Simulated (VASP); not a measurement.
# YB6 (Pm-3m) in VASP: a series of runs

Runs on YB6. Level: PBEsol. Tasks: single point.

Everything below comes from runs of VASP 6.6.1. Logs are shortened: lines on timing, memory, paths and dates and some standing lists are left out, and cuts for length are marked.

## (1) The cell of the first run

The structure is cubic, space group Pm-3m (No. 221). The conventional cell has a = 4.140 Å, b = 4.140 Å, c = 4.140 Å, α = 90.00°, β = 90.00°, γ = 90.00°. Within 4.2 Å of Y (site symmetry m-3m) lie 24 B at 3.05 Å and 6 Y at 4.14 Å. B (site symmetry 4mm) has 5 B at 1.71 to 1.72 Å within 2.3 Å.

## (2) Single point, PBEsol

INCAR

```
ALGO     = Normal         # electronic algorithm
EDIFF    = 1E-7           # SCF threshold, eV
ENCUT    = 520            # plane-wave cutoff, eV
GGA      = PS             # functional
ISIF     = 2              # what is computed and relaxed
ISMEAR   = 1              # smearing method
LASPH    = T              # aspherical terms in the spheres
LCHARG   = F              # write CHGCAR
LREAL    = F              # projectors in reciprocal space
LWAVE    = F              # write WAVECAR
NBANDS   = 24             # bands
NELM     = 100            # most SCF steps
PREC     = Accurate       # precision mode
SIGMA    = 0.1            # smearing width, eV
```

KPOINTS

```
k-points
0
Gamma
  7 7 7
```

POSCAR

```
YB6
1.0
    4.1402392044      0.0000000000      0.0000000000
    0.0000000000      4.1402392044      0.0000000000
    0.0000000000      0.0000000000      4.1402392044
Y B
1 6
Direct
    0.0000000000      0.0000000000      0.0000000000
    0.2070000000      0.5000000000      0.5000000000
    0.5000000000      0.2070000000      0.5000000000
    0.7930000000      0.5000000000      0.5000000000
    0.5000000000      0.7930000000      0.5000000000
    0.5000000000      0.5000000000      0.2070000000
    0.5000000000      0.5000000000      0.7930000000
```

Potentials or basis: VASP PAW PBE potentials, release 64 (Y_sv, B).

The run is started by

```
cat potpaw_PBE.64/Y_sv/POTCAR potpaw_PBE.64/B/POTCAR > POTCAR
mpirun -np 1 vasp_std > vasp.out
```

OUTCAR:

```text
EDIFF = 1E-7
   ENCUT = 520
   GGA = PS
   ISIF = 2
   ISMEAR = 1
   LASPH = T
   LREAL = F
   NELM = 100
   PREC = Accurate

 ion  position               nearest neighbor table
   1  0.000  0.000  0.000-   2 3.05   3 3.05   4 3.05   5 3.05   6 3.05   7 3.05   2 3.05   3 3.05
                             4 3.05   5 3.05   2 3.05   4 3.05   6 3.05   7 3.05   2 3.05   4 3.05
   2  0.207  0.500  0.500-   4 1.71   3 1.72   5 1.72   6 1.72   7 1.72   1 3.05   1 3.05   1 3.05
                             1 3.05
   3  0.500  0.207  0.500-   5 1.71   4 1.72   2 1.72   6 1.72   7 1.72   1 3.05   1 3.05   1 3.05
                             1 3.05
   4  0.793  0.500  0.500-   2 1.71   3 1.72   5 1.72   6 1.72   7 1.72   1 3.05   1 3.05   1 3.05
                             1 3.05
   5  0.500  0.793  0.500-   3 1.71   2 1.72   4 1.72   6 1.72   7 1.72   1 3.05   1 3.05   1 3.05
                             1 3.05
   6  0.500  0.500  0.207-   7 1.71   3 1.72   4 1.72   5 1.72   2 1.72   1 3.05   1 3.05   1 3.05
                             1 3.05
   7  0.500  0.500  0.793-   6 1.71   3 1.72   4 1.72   5 1.72   2 1.72   1 3.05   1 3.05   1 3.05
                             1 3.05

  LATTYP: Found a simple cubic cell.
 ALAT       =     4.1402392044

  Lattice vectors:

 A1 = (   4.1402392044,   0.0000000000,   0.0000000000)
 A2 = (   0.0000000000,   4.1402392044,   0.0000000000)
 A3 = (   0.0000000000,   0.0000000000,   4.1402392044)

Analysis of symmetry for initial positions (statically):
=====================================================================
 Subroutine PRICEL returns:
 Original cell was already a primitive cell.

 Routine SETGRP: Setting up the symmetry group for a
 simple cubic supercell.

 Subroutine GETGRP returns: Found 48 space group operations
 (whereof 48 operations were pure point group operations)
 out of a pool of 48 trial point group operations.

The static configuration has the point symmetry O_h .

Analysis of symmetry for dynamics (positions and initial velocities):
=====================================================================
 Subroutine PRICEL returns:
 Original cell was already a primitive cell.

 Routine SETGRP: Setting up the symmetry group for a
 simple cubic supercell.

 Subroutine GETGRP returns: Found 48 space group operations
 (whereof 48 operations were pure point group operations)
 out of a pool of 48 trial point group operations.

The dynamic configuration has the point symmetry O_h .

 Subroutine INISYM returns: Found 48 space group operations
 (whereof 48 operations are pure point group operations),
 and found     1 'primitive' translations

----------------------------------------------------------------------------------------

                                     Primitive cell

  volume of cell :      70.9702

  direct lattice vectors                    reciprocal lattice vectors
     4.140239204  0.000000000  0.000000000     0.241531938  0.000000000  0.000000000
     0.000000000  4.140239204  0.000000000     0.000000000  0.241531938  0.000000000
     0.000000000  0.000000000  4.140239204     0.000000000  0.000000000  0.241531938

  length of vectors
     4.140239204  4.140239204  4.140239204     0.241531938  0.241531938  0.241531938

  position of ions in fractional coordinates (direct lattice)
     0.000000000  0.000000000  0.000000000
     0.207000000  0.500000000  0.500000000
     0.500000000  0.207000000  0.500000000
     0.793000000  0.500000000  0.500000000
     0.500000000  0.793000000  0.500000000
     0.500000000  0.500000000  0.207000000
     0.500000000  0.500000000  0.793000000

  ion indices of the primitive-cell ions
   primitive index   ion index
                 1           1
                 2           2
                 3           3
                 4           4
                 5           5
                 6           6
                 7           7

----------------------------------------------------------------------------------------

 KPOINTS: k-points

Automatic generation of k-mesh.
 Grid dimensions read from file:
 generate k-points for:    7    7    7

 Generating k-lattice:

  Cartesian coordinates                     Fractional coordinates (reciprocal lattice)
     0.034504563  0.000000000  0.000000000     0.142857143  0.000000000  0.000000000
     0.000000000  0.034504563  0.000000000     0.000000000  0.142857143  0.000000000
     0.000000000  0.000000000  0.034504563     0.000000000  0.000000000  0.142857143

  Length of vectors
     0.034504563  0.034504563  0.034504563

  Shift w.r.t. Gamma in fractional coordinates (k-lattice)
     0.000000000  0.000000000  0.000000000

 Subroutine IBZKPT returns following result:
 ===========================================

 Found     20 irreducible k-points:

 Following reciprocal coordinates:
            Coordinates               Weight
  0.000000  0.000000  0.000000      1.000000
  0.142857  0.000000  0.000000      6.000000
  0.285714  0.000000  0.000000      6.000000
  0.428571  0.000000  0.000000      6.000000
  0.142857  0.142857  0.000000     12.000000
  0.285714  0.142857  0.000000     24.000000
[... 12 lines left out ...]
  0.428571  0.428571  0.285714     24.000000
  0.428571  0.428571  0.428571      8.000000
   k-points           NKPTS =     20   k-points in BZ     NKDIM =     20   number of bands    NBANDS=     24
   number of dos      NEDOS =    301   number of ions     NIONS =      7
   total plane-waves  NPLWV =  32768
   dimension x,y,z NGX =    32 NGY =   32 NGZ =   32
   dimension x,y,z NGXF=    64 NGYF=   64 NGZF=   64
   ions per type =               1   6
   NGX,Y,Z   is equivalent  to a cutoff of  12.85, 12.85, 12.85 a.u.
   NGXF,Y,Z  is equivalent  to a cutoff of  25.70, 25.70, 25.70 a.u.
 SYSTEM =  unknown system
   PREC   = accura    normal or accurate (medium, high low for compatibility)
   ISTART =      0    job   : 0-new  1-cont  2-samecut
   ICHARG =      2    charge: 1-file 2-atom 10-const
   ISPIN  =      1    spin polarized calculation?
   LNONCOLLINEAR =      F non collinear calculations
   LSORBIT =      F    spin-orbit coupling
   LASPH  =      T    aspherical Exc in radial PAW
   ENCUT  =  520.0 eV  38.22 Ry    6.18 a.u.   7.70  7.70  7.70*2*pi/ulx,y,z
   NELM   =    100;   NELMIN=  2; NELMDL= -5     # of ELM steps
   EDIFF  = 0.1E-06   stopping-criterion for ELM
   LREAL  =      F    real-space projection
   EDIFFG = 0.1E-05   stopping-criterion for IOM
   NSW    =      0    number of steps for IOM
   IBRION =     -1    ionic relax: 0-MD 1-quasi-New 2-CG
   NFREE  =      0    steps in history (QN), initial steepest desc. (CG)
   ISIF   =      2    stress and relaxation
   ISYM   =      2    0-nonsym 1-usesym 2-fastsym
   POTIM  = 0.5000    time-step for ionic-motion
   TEBEG  =    0.0;   TEEND  =   0.0 temperature during run
   PSTRESS=    0.0 pullay stress
   NELECT =      29.0000    total number of electrons
   NUPDOWN=      -1.0000    fix difference up-down
   EMIN   =  10.00;   EMAX   =-10.00  energy-range for DOS
   EFERMI =   0.00;   METHOD = LEGACY
   ISMEAR =     1;   SIGMA  =   0.10  broadening in eV -4-tet -1-fermi 0-gaus
   EFERMI_NEDOS =   21; number of points for ismear=-14 and -15
   IALGO  =     38    algorithm
   IMIX   =      4    mixing-type and parameters
     AMIX     =   0.40;   BMIX     =  1.00
     AMIX_MAG =   1.60;   BMIX_MAG =  1.00
  volume/ion in A,a.u.               =      10.14        68.42
  Fermi-wavevector in a.u.,A,eV,Ry     =   1.214830  2.295695 20.079630  1.475811
  Thomas-Fermi vector in A             =   2.350237
   LORBIT       =      0    0 simple, 1 ext, 2 COOP (PROOUT), +10 PAW based schemes
   GGA     = PS    functional components
   LHFCALC =     F    Hartree Fock is set to
   AEXX    =    0.0000 exact exchange contribution
   IVDW    =     0    specifies the selected vdW correction
   LEPSILON=     F    determine dielectric tensor
   LRPA    =     F    only Hartree local field effects (RPA)
 non-spin polarized calculation
 Methfessel and Paxton  Order N= 1 SIGMA  =   0.10
  energy-cutoff  :      520.00
  volume of cell :       70.97
 maximum number of plane-waves:      1935
 NGX is ok and might be reduce to    32
   NGX = 15   NGY = 15   NGZ = 15

 number of electron      28.9999999 magnetization

 Free energy of the ion-electron system (eV)
  ---------------------------------------------------
  ext. energy  EPLUGINS =         0.00000000
  ---------------------------------------------------
  free energy    TOTEN  =       -51.56861996 eV

  energy without entropy =      -51.56509499  energy(sigma->0) =      -51.56744497

 E-fermi :   6.2803     XC(G=0): -11.1165

 val. band max:        6.2614329794   @ k =   0.1429   0.1429   0.0000
 cond. band min:       6.3078504079   @ k =   0.4286   0.2857   0.1429
 fundamental gap:      0.0464174286
 Fermi energy:         6.2802544764

 k-point     1 :       0.0000    0.0000    0.0000
  band No.  band energies     occupation
      1     -38.0090      2.00000
      2     -17.9450      2.00000
      3     -17.9450      2.00000
      4     -17.9450      2.00000
      5     -10.0508      2.00000
      6      -2.3685      2.00000
[... 16 lines left out ...]
     23      10.4150      0.00000
     24      12.1709      0.00000

 k-point     2 :       0.1429    0.0000    0.0000
  band No.  band energies     occupation
      1     -38.0084      2.00000
      2     -17.9631      2.00000
      3     -17.9430      2.00000
      4     -17.9430      2.00000
      5      -9.9852      2.00000
      6      -3.2144      2.00000
[... 16 lines left out ...]
     23       9.8094      0.00000
     24      12.8117      0.00000
[... 457 lines left out ...]
     23      11.4808      0.00000
     24      12.4872      0.00000

 k-point    20 :       0.4286    0.4286    0.4286
  band No.  band energies     occupation
      1     -37.9994      2.00000
      2     -18.0043      2.00000
      3     -18.0034      2.00000
      4     -18.0034      2.00000
      5      -9.3120      2.00000
      6      -3.8059      2.00000
[... 16 lines left out ...]
     23      12.2919      0.00000
     24      12.2919      0.00000

------------------------ aborting loop because EDIFF is reached ----------------------------------------

  FORCE on cell =-STRESS in cart. coord.  units (eV):
  Direction    XX          YY          ZZ          XY          YZ          ZX
  --------------------------------------------------------------------------------------
  -------------------------------------------------------------------------------------
  Total       -2.1557573     -2.1557573     -2.1557573     -0.0000000     -0.0000000      0.0000000
  in kB      -48.6669525    -48.6669525    -48.6669525     -0.0000000     -0.0000000      0.0000000
  external PRESSURE =     -48.6669525 kB  Pullay stress =       0.0000000 kB

 VOLUME and BASIS-vectors are now :
 -----------------------------------------------------------------------------
  energy-cutoff  :      520.00
  volume of cell :       70.97
      direct lattice vectors                 reciprocal lattice vectors
     4.140239204  0.000000000  0.000000000     0.241531938  0.000000000  0.000000000
     0.000000000  4.140239204  0.000000000     0.000000000  0.241531938  0.000000000
     0.000000000  0.000000000  4.140239204     0.000000000  0.000000000  0.241531938

 POSITION                                       TOTAL-FORCE (eV/Angst)
 -----------------------------------------------------------------------------------
      0.00000      0.00000      0.00000        -0.000000      0.000000     -0.000000
      0.85703      2.07012      2.07012        -2.048403      0.000000     -0.000000
      2.07012      0.85703      2.07012        -0.000000     -2.048403     -0.000000
      3.28321      2.07012      2.07012         2.048403      0.000000     -0.000000
      2.07012      3.28321      2.07012         0.000000      2.048403     -0.000000
      2.07012      2.07012      0.85703        -0.000000      0.000000     -2.048403
      2.07012      2.07012      3.28321         0.000000      0.000000      2.048403
 -----------------------------------------------------------------------------------
    total drift:                                0.000000     -0.000000     -0.000000

  FREE ENERGIE OF THE ION-ELECTRON SYSTEM (eV)
  ---------------------------------------------------
  free  energy   TOTEN  =       -51.5686199600 eV

  energy  without entropy=      -51.5650949895  energy(sigma->0) =      -51.56744497
```

Wall time 53 s (1 thread of Intel Xeon 8259CL, shared host); peak memory 0.2 GiB.

What came out:

| Property | Result |
| --- | --- |
| Free energy | -51.5686 eV |
| Pressure | -4.9 GPa |
| Largest force | 2.048 eV/Å |
| Band gap on the k mesh | zero (an odd number of electrons rules out a gap without spin polarisation) |

Forces on the atoms (eV/Å):
```
Y    0.000  0.000  0.000
B   -2.048  0.000  0.000
B    0.000 -2.048  0.000
B    2.048  0.000  0.000
B    0.000  2.048  0.000
B    0.000  0.000 -2.048
B    0.000  0.000  2.048
```

Caveat: the cell stands under tension; the PAW data sets were made with another functional, which shifts forces and pressure a little.

[end of part 1 of 2]
